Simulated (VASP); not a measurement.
# Zr3Pb (I4/mmm) in VASP: further runs, part 2 of 2

VASP 6.6.1.

### Step 4. Single point, PBEsol+D3(BJ)

This run uses another cell than the first one, of 25.94 Å³/atom.

Contents of INCAR:

```
SYSTEM = Zr3Pb
  PREC = Accurate
  ENCUT = 520
  EDIFF = 1E-7
  ISMEAR = -1
  SIGMA = 0.15
  LREAL = .False.
  LASPH = .True.
  NELM = 80
  ALGO = Normal
  ISIF = 2
  LWAVE = .False.
  LCHARG = .False.
  GGA = PS
  IVDW = 12
  NBANDS = 33
```

Contents of KPOINTS:

```
regular mesh
0
Gamma
  7 7 7
  0 0 0
```

Contents of POSCAR:

```
Zr3Pb
1.0
   -2.2766604624      2.2766604624      5.0051509917
    2.2766604624     -2.2766604624      5.0051509917
    2.2766604624      2.2766604624     -5.0051509917
Zr Pb
3 1
Direct
    0.7500000000      0.2500000000      0.5000000000
    0.2500000000      0.7500000000      0.5000000000
    0.5000000000      0.5000000000      0.0000000000
    0.0000000000      0.0000000000      0.0000000000
```

Potentials or basis: VASP PAW PBE potentials, release 64 (Zr_sv, Pb_d).

Started as:

```sh
$ cat potpaw_PBE.64/Zr_sv/POTCAR potpaw_PBE.64/Pb_d/POTCAR > POTCAR
$ mpirun -np 1 vasp_std > vasp.out
```

OUTCAR:

```text
SYSTEM = Zr3Pb
   PREC = Accurate
   ENCUT = 520
   EDIFF = 1E-7
   ISMEAR = -1
   LREAL = .False.
   LASPH = .True.
   NELM = 80
   ISIF = 2
   GGA = PS
   IVDW = 12
 IVDW          = 12

 ion  position               nearest neighbor table
   1  0.750  0.250  0.500-   2 3.22   2 3.22   2 3.22   2 3.22   3 3.38   3 3.38   4 3.38   4 3.38
                             4 3.38   3 3.38   4 3.38   3 3.38
   2  0.250  0.750  0.500-   1 3.22   1 3.22   1 3.22   1 3.22   4 3.38   4 3.38   3 3.38   3 3.38
                             4 3.38   3 3.38   4 3.38   3 3.38
   3  0.500  0.500  0.000-   4 3.22   4 3.22   4 3.22   4 3.22   2 3.38   2 3.38   1 3.38   1 3.38
                             2 3.38   1 3.38   2 3.38   1 3.38
   4  0.000  0.000  0.000-   3 3.22   3 3.22   3 3.22   3 3.22   1 3.38   1 3.38   2 3.38   2 3.38
                             2 3.38   1 3.38   2 3.38   1 3.38

  LATTYP: Found a body centered tetragonal cell.
 ALAT       =     4.5533209248
 C/A-ratio  =     2.1984617708

  Lattice vectors:

 A1 = (  -2.2766604624,   2.2766604624,   5.0051509917)
 A2 = (   2.2766604624,  -2.2766604624,   5.0051509917)
 A3 = (   2.2766604624,   2.2766604624,  -5.0051509917)

Analysis of symmetry for initial positions (statically):
=====================================================================
 Subroutine PRICEL returns:
 Original cell was already a primitive cell.

 Routine SETGRP: Setting up the symmetry group for a
 body centered tetragonal supercell.

 Subroutine GETGRP returns: Found 16 space group operations
 (whereof 16 operations were pure point group operations)
 out of a pool of 16 trial point group operations.

The static configuration has the point symmetry D_4h.

Analysis of symmetry for dynamics (positions and initial velocities):
=====================================================================
 Subroutine PRICEL returns:
 Original cell was already a primitive cell.

 Routine SETGRP: Setting up the symmetry group for a
 body centered tetragonal supercell.

 Subroutine GETGRP returns: Found 16 space group operations
 (whereof 16 operations were pure point group operations)
 out of a pool of 16 trial point group operations.

The dynamic configuration has the point symmetry D_4h.

 Subroutine INISYM returns: Found 16 space group operations
 (whereof 16 operations are pure point group operations),
 and found     1 'primitive' translations

----------------------------------------------------------------------------------------

                                     Primitive cell

  volume of cell :     103.7705

  direct lattice vectors                    reciprocal lattice vectors
    -2.276660462  2.276660462  5.005150992     0.000000000  0.219619925  0.099897086
     2.276660462 -2.276660462  5.005150992     0.219619925  0.000000000  0.099897086
     2.276660462  2.276660462 -5.005150992     0.219619925  0.219619925  0.000000000

  length of vectors
     5.951294159  5.951294159  5.951294159     0.241272334  0.241272334  0.310589477

  position of ions in fractional coordinates (direct lattice)
     0.750000000  0.250000000  0.500000000
     0.250000000  0.750000000  0.500000000
     0.500000000  0.500000000  0.000000000
[... 32 lines left out ...]

 Found     40 irreducible k-points:

 Following reciprocal coordinates:
            Coordinates               Weight
  0.000000  0.000000  0.000000      1.000000
  0.142857  0.000000 -0.000000      8.000000
  0.285714  0.000000 -0.000000      8.000000
  0.428571  0.000000 -0.000000      8.000000
  0.142857  0.142857 -0.000000      8.000000
  0.285714  0.142857 -0.000000     16.000000
[... 16 lines left out ...]
 -0.142857  0.285714  0.142857      8.000000
 -0.428571  0.428571  0.142857      8.000000
 [... further k-points ...]
   k-points           NKPTS =     40   k-points in BZ     NKDIM =     40   number of bands    NBANDS=     33
   number of dos      NEDOS =    301   number of ions     NIONS =      4
   total plane-waves  NPLWV = 110592
   dimension x,y,z NGX =    48 NGY =   48 NGZ =   48
   dimension x,y,z NGXF=    96 NGYF=   96 NGZF=   96
   ions per type =               3   1
   NGX,Y,Z   is equivalent  to a cutoff of  13.41, 13.41, 13.41 a.u.
   NGXF,Y,Z  is equivalent  to a cutoff of  26.82, 26.82, 26.82 a.u.
 SYSTEM =  Zr3Pb
   PREC   = accura    normal or accurate (medium, high low for compatibility)
   ISTART =      0    job   : 0-new  1-cont  2-samecut
   ICHARG =      2    charge: 1-file 2-atom 10-const
   ISPIN  =      1    spin polarized calculation?
   LNONCOLLINEAR =      F non collinear calculations
   LSORBIT =      F    spin-orbit coupling
   LASPH  =      T    aspherical Exc in radial PAW
   ENCUT  =  520.0 eV  38.22 Ry    6.18 a.u.  11.07 11.07 11.07*2*pi/ulx,y,z
   NELM   =     80;   NELMIN=  2; NELMDL= -5     # of ELM steps
   EDIFF  = 0.1E-06   stopping-criterion for ELM
   LREAL  =      F    real-space projection
   EDIFFG = 0.1E-05   stopping-criterion for IOM
   NSW    =      0    number of steps for IOM
   IBRION =     -1    ionic relax: 0-MD 1-quasi-New 2-CG
   NFREE  =      0    steps in history (QN), initial steepest desc. (CG)
   ISIF   =      2    stress and relaxation
   ISYM   =      2    0-nonsym 1-usesym 2-fastsym
   POTIM  = 0.5000    time-step for ionic-motion
   TEBEG  =    0.0;   TEEND  =   0.0 temperature during run
   PSTRESS=    0.0 pullay stress
   NELECT =      50.0000    total number of electrons
   NUPDOWN=      -1.0000    fix difference up-down
   EMIN   =  10.00;   EMAX   =-10.00  energy-range for DOS
   EFERMI =   0.00;   METHOD = LEGACY
   ISMEAR =    -1;   SIGMA  =   0.15  broadening in eV -4-tet -1-fermi 0-gaus
   EFERMI_NEDOS =   21; number of points for ismear=-14 and -15
   IALGO  =     38    algorithm
   IMIX   =      4    mixing-type and parameters
     AMIX     =   0.40;   BMIX     =  1.00
     AMIX_MAG =   1.60;   BMIX_MAG =  1.00
  volume/ion in A,a.u.               =      25.94       175.07
  Fermi-wavevector in a.u.,A,eV,Ry     =   1.283434  2.425339 22.411561  1.647203
  Thomas-Fermi vector in A             =   2.415687
   LORBIT       =      0    0 simple, 1 ext, 2 COOP (PROOUT), +10 PAW based schemes
   GGA     = PS    functional components
   LHFCALC =     F    Hartree Fock is set to
   AEXX    =    0.0000 exact exchange contribution
   IVDW    =    12    specifies the selected vdW correction
   LEPSILON=     F    determine dielectric tensor
   LRPA    =     F    only Hartree local field effects (RPA)
 non-spin polarized calculation
  energy-cutoff  :      520.00
  volume of cell :      103.77
 maximum number of plane-waves:      2823
 NGX is ok and might be reduce to    48
   NGX = 23   NGY = 23   NGZ = 23

 number of electron      50.0000000 magnetization

 Free energy of the ion-electron system (eV)
  ---------------------------------------------------
  ext. energy  EPLUGINS =         0.00000000
  ---------------------------------------------------
  free energy    TOTEN  =       -31.58384495 eV

  energy without entropy =      -31.22962196  energy(sigma->0) =      -31.40673345

 E-fermi :   7.9730     XC(G=0): -10.8143

 val. band max:        7.9590774188   @ k =  -0.1429   0.1429   0.1429
 cond. band min:       8.0403829305   @ k =   0.4286   0.1429  -0.0000
 fundamental gap:      0.0813055117
 Fermi energy:         7.9729514748

 k-point     1 :       0.0000    0.0000    0.0000
  band No.  band energies     occupation
      1     -41.1038      2.00000
      2     -40.9925      2.00000
      3     -40.9177      2.00000
      4     -19.2730      2.00000
      5     -19.2230      2.00000
      6     -19.2230      2.00000
[... 853 lines left out ...]
     32      10.7287      0.00000
     33      11.1888      0.00000

 [... further k-points ...]

------------------------ aborting loop because EDIFF is reached ----------------------------------------

 Edisp (eV)   -2.06182

 E8    (eV) :    -1.5152

  FORCE on cell =-STRESS in cart. coord.  units (eV):
  Direction    XX          YY          ZZ          XY          YZ          ZX
  --------------------------------------------------------------------------------------
  -------------------------------------------------------------------------------------
  Total      -9.50313    -9.50313    -9.45212     0.00000     0.00000     0.00000
  in kB    -146.72481  -146.72481  -145.93729     0.00000     0.00000     0.00000
  external pressure =     -146.46 kB  Pullay stress =        0.00 kB

 VOLUME and BASIS-vectors are now :
 -----------------------------------------------------------------------------
  energy-cutoff  :      520.00
  volume of cell :      103.77
      direct lattice vectors                 reciprocal lattice vectors
    -2.276660462  2.276660462  5.005150992     0.000000000  0.219619925  0.099897086
     2.276660462 -2.276660462  5.005150992     0.219619925  0.000000000  0.099897086
     2.276660462  2.276660462 -5.005150992     0.219619925  0.219619925  0.000000000

 POSITION                                       TOTAL-FORCE (eV/Angst)
 -----------------------------------------------------------------------------------
      0.00000      2.27666      2.50258        -0.000000     -0.000000     -0.000000
      2.27666      0.00000      2.50258         0.000000      0.000000      0.000000
      0.00000      0.00000      5.00515         0.000000      0.000000     -0.000000
      0.00000      0.00000      0.00000         0.000000      0.000000     -0.000000
 -----------------------------------------------------------------------------------
    total drift:                                0.000000     -0.000000      0.000000

  FREE ENERGIE OF THE ION-ELECTRON SYSTEM (eV)
  ---------------------------------------------------
  free  energy   TOTEN  =       -33.6456600574 eV

  energy  without entropy=      -33.2914370715  energy(sigma->0) =      -33.46854856
```

stdout:

```text
POSCAR found type information on POSCAR ZrPb
 POSCAR found :  2 types and       4 ions
 scaLAPACK will be used
 -----------------------------------------------------------------------------
|                                                                             |
|                                                                             |
|     You enforced a specific xc type in the INCAR file but a different       |
|     I HOPE YOU KNOW WHAT YOU ARE DOING!                                     |
|                                                                             |
 -----------------------------------------------------------------------------

 LDA part: xc-table for (Slater+PW92), standard interpolation
 POSCAR, INCAR and KPOINTS ok, starting setup
 FFT: planning ... GRIDC
 FFT: planning ... GRID_SOFT
 FFT: planning ... GRID
 WAVECAR not read
 entering main loop
```

Run time: 2.3 min. Hardware: 1 thread of Intel Xeon 6975P-C (Granite Rapids), shared host; peak memory 0.38 GiB.

What came out:

```yaml
Free_energy: -33.6457 eV
Pressure: -14.6 GPa
Band_gap_on_the_k_mesh: zero (bands 25 and 26 overlap by 0.60 eV)
Dispersion_energy_per_atom: -0.515 eV
```

Stress tensor (GPa, compression positive):
```
-14.67   0.00   0.00
  0.00 -14.67   0.00
  0.00   0.00 -14.59
```

Caveat: the cell stands under tension; the PAW data sets were made with another functional, which shifts forces and pressure a little; spin-orbit coupling is left out, which moves the levels of the heavy elements.

### Step 5. The runs side by side

| cell | gap on the mesh (eV) | pressure (GPa) |
| --- | --- | --- |
| a = 5.806 Å, angles 135.0, 135.0, 65.5°, 4 atoms | none | -10.4 |
| a = 5.880 Å, angles 135.0, 135.0, 65.5°, 4 atoms | none | -12.8 |
| a = 5.951 Å, angles 135.0, 135.0, 65.5°, 4 atoms | none | -14.6 |

Alike in all rows: task single point; level PBEsol+D3(BJ); potentials or basis VASP PAW PBE potentials, release 64 (Zr_sv, Pb_d); no spin polarisation; k mesh 7 × 7 × 7; cutoff (eV) 520; smearing fermi-dirac 0.15 eV.

Caveats: the cell stands under tension; the PAW data sets were made with another functional, which shifts forces and pressure a little; spin-orbit coupling is left out, which moves the levels of the heavy elements.

Absolute energies hang on the potentials; compare differences alone.

The gap in the log of VASP goes by the Fermi energy; the results here count the filled bands.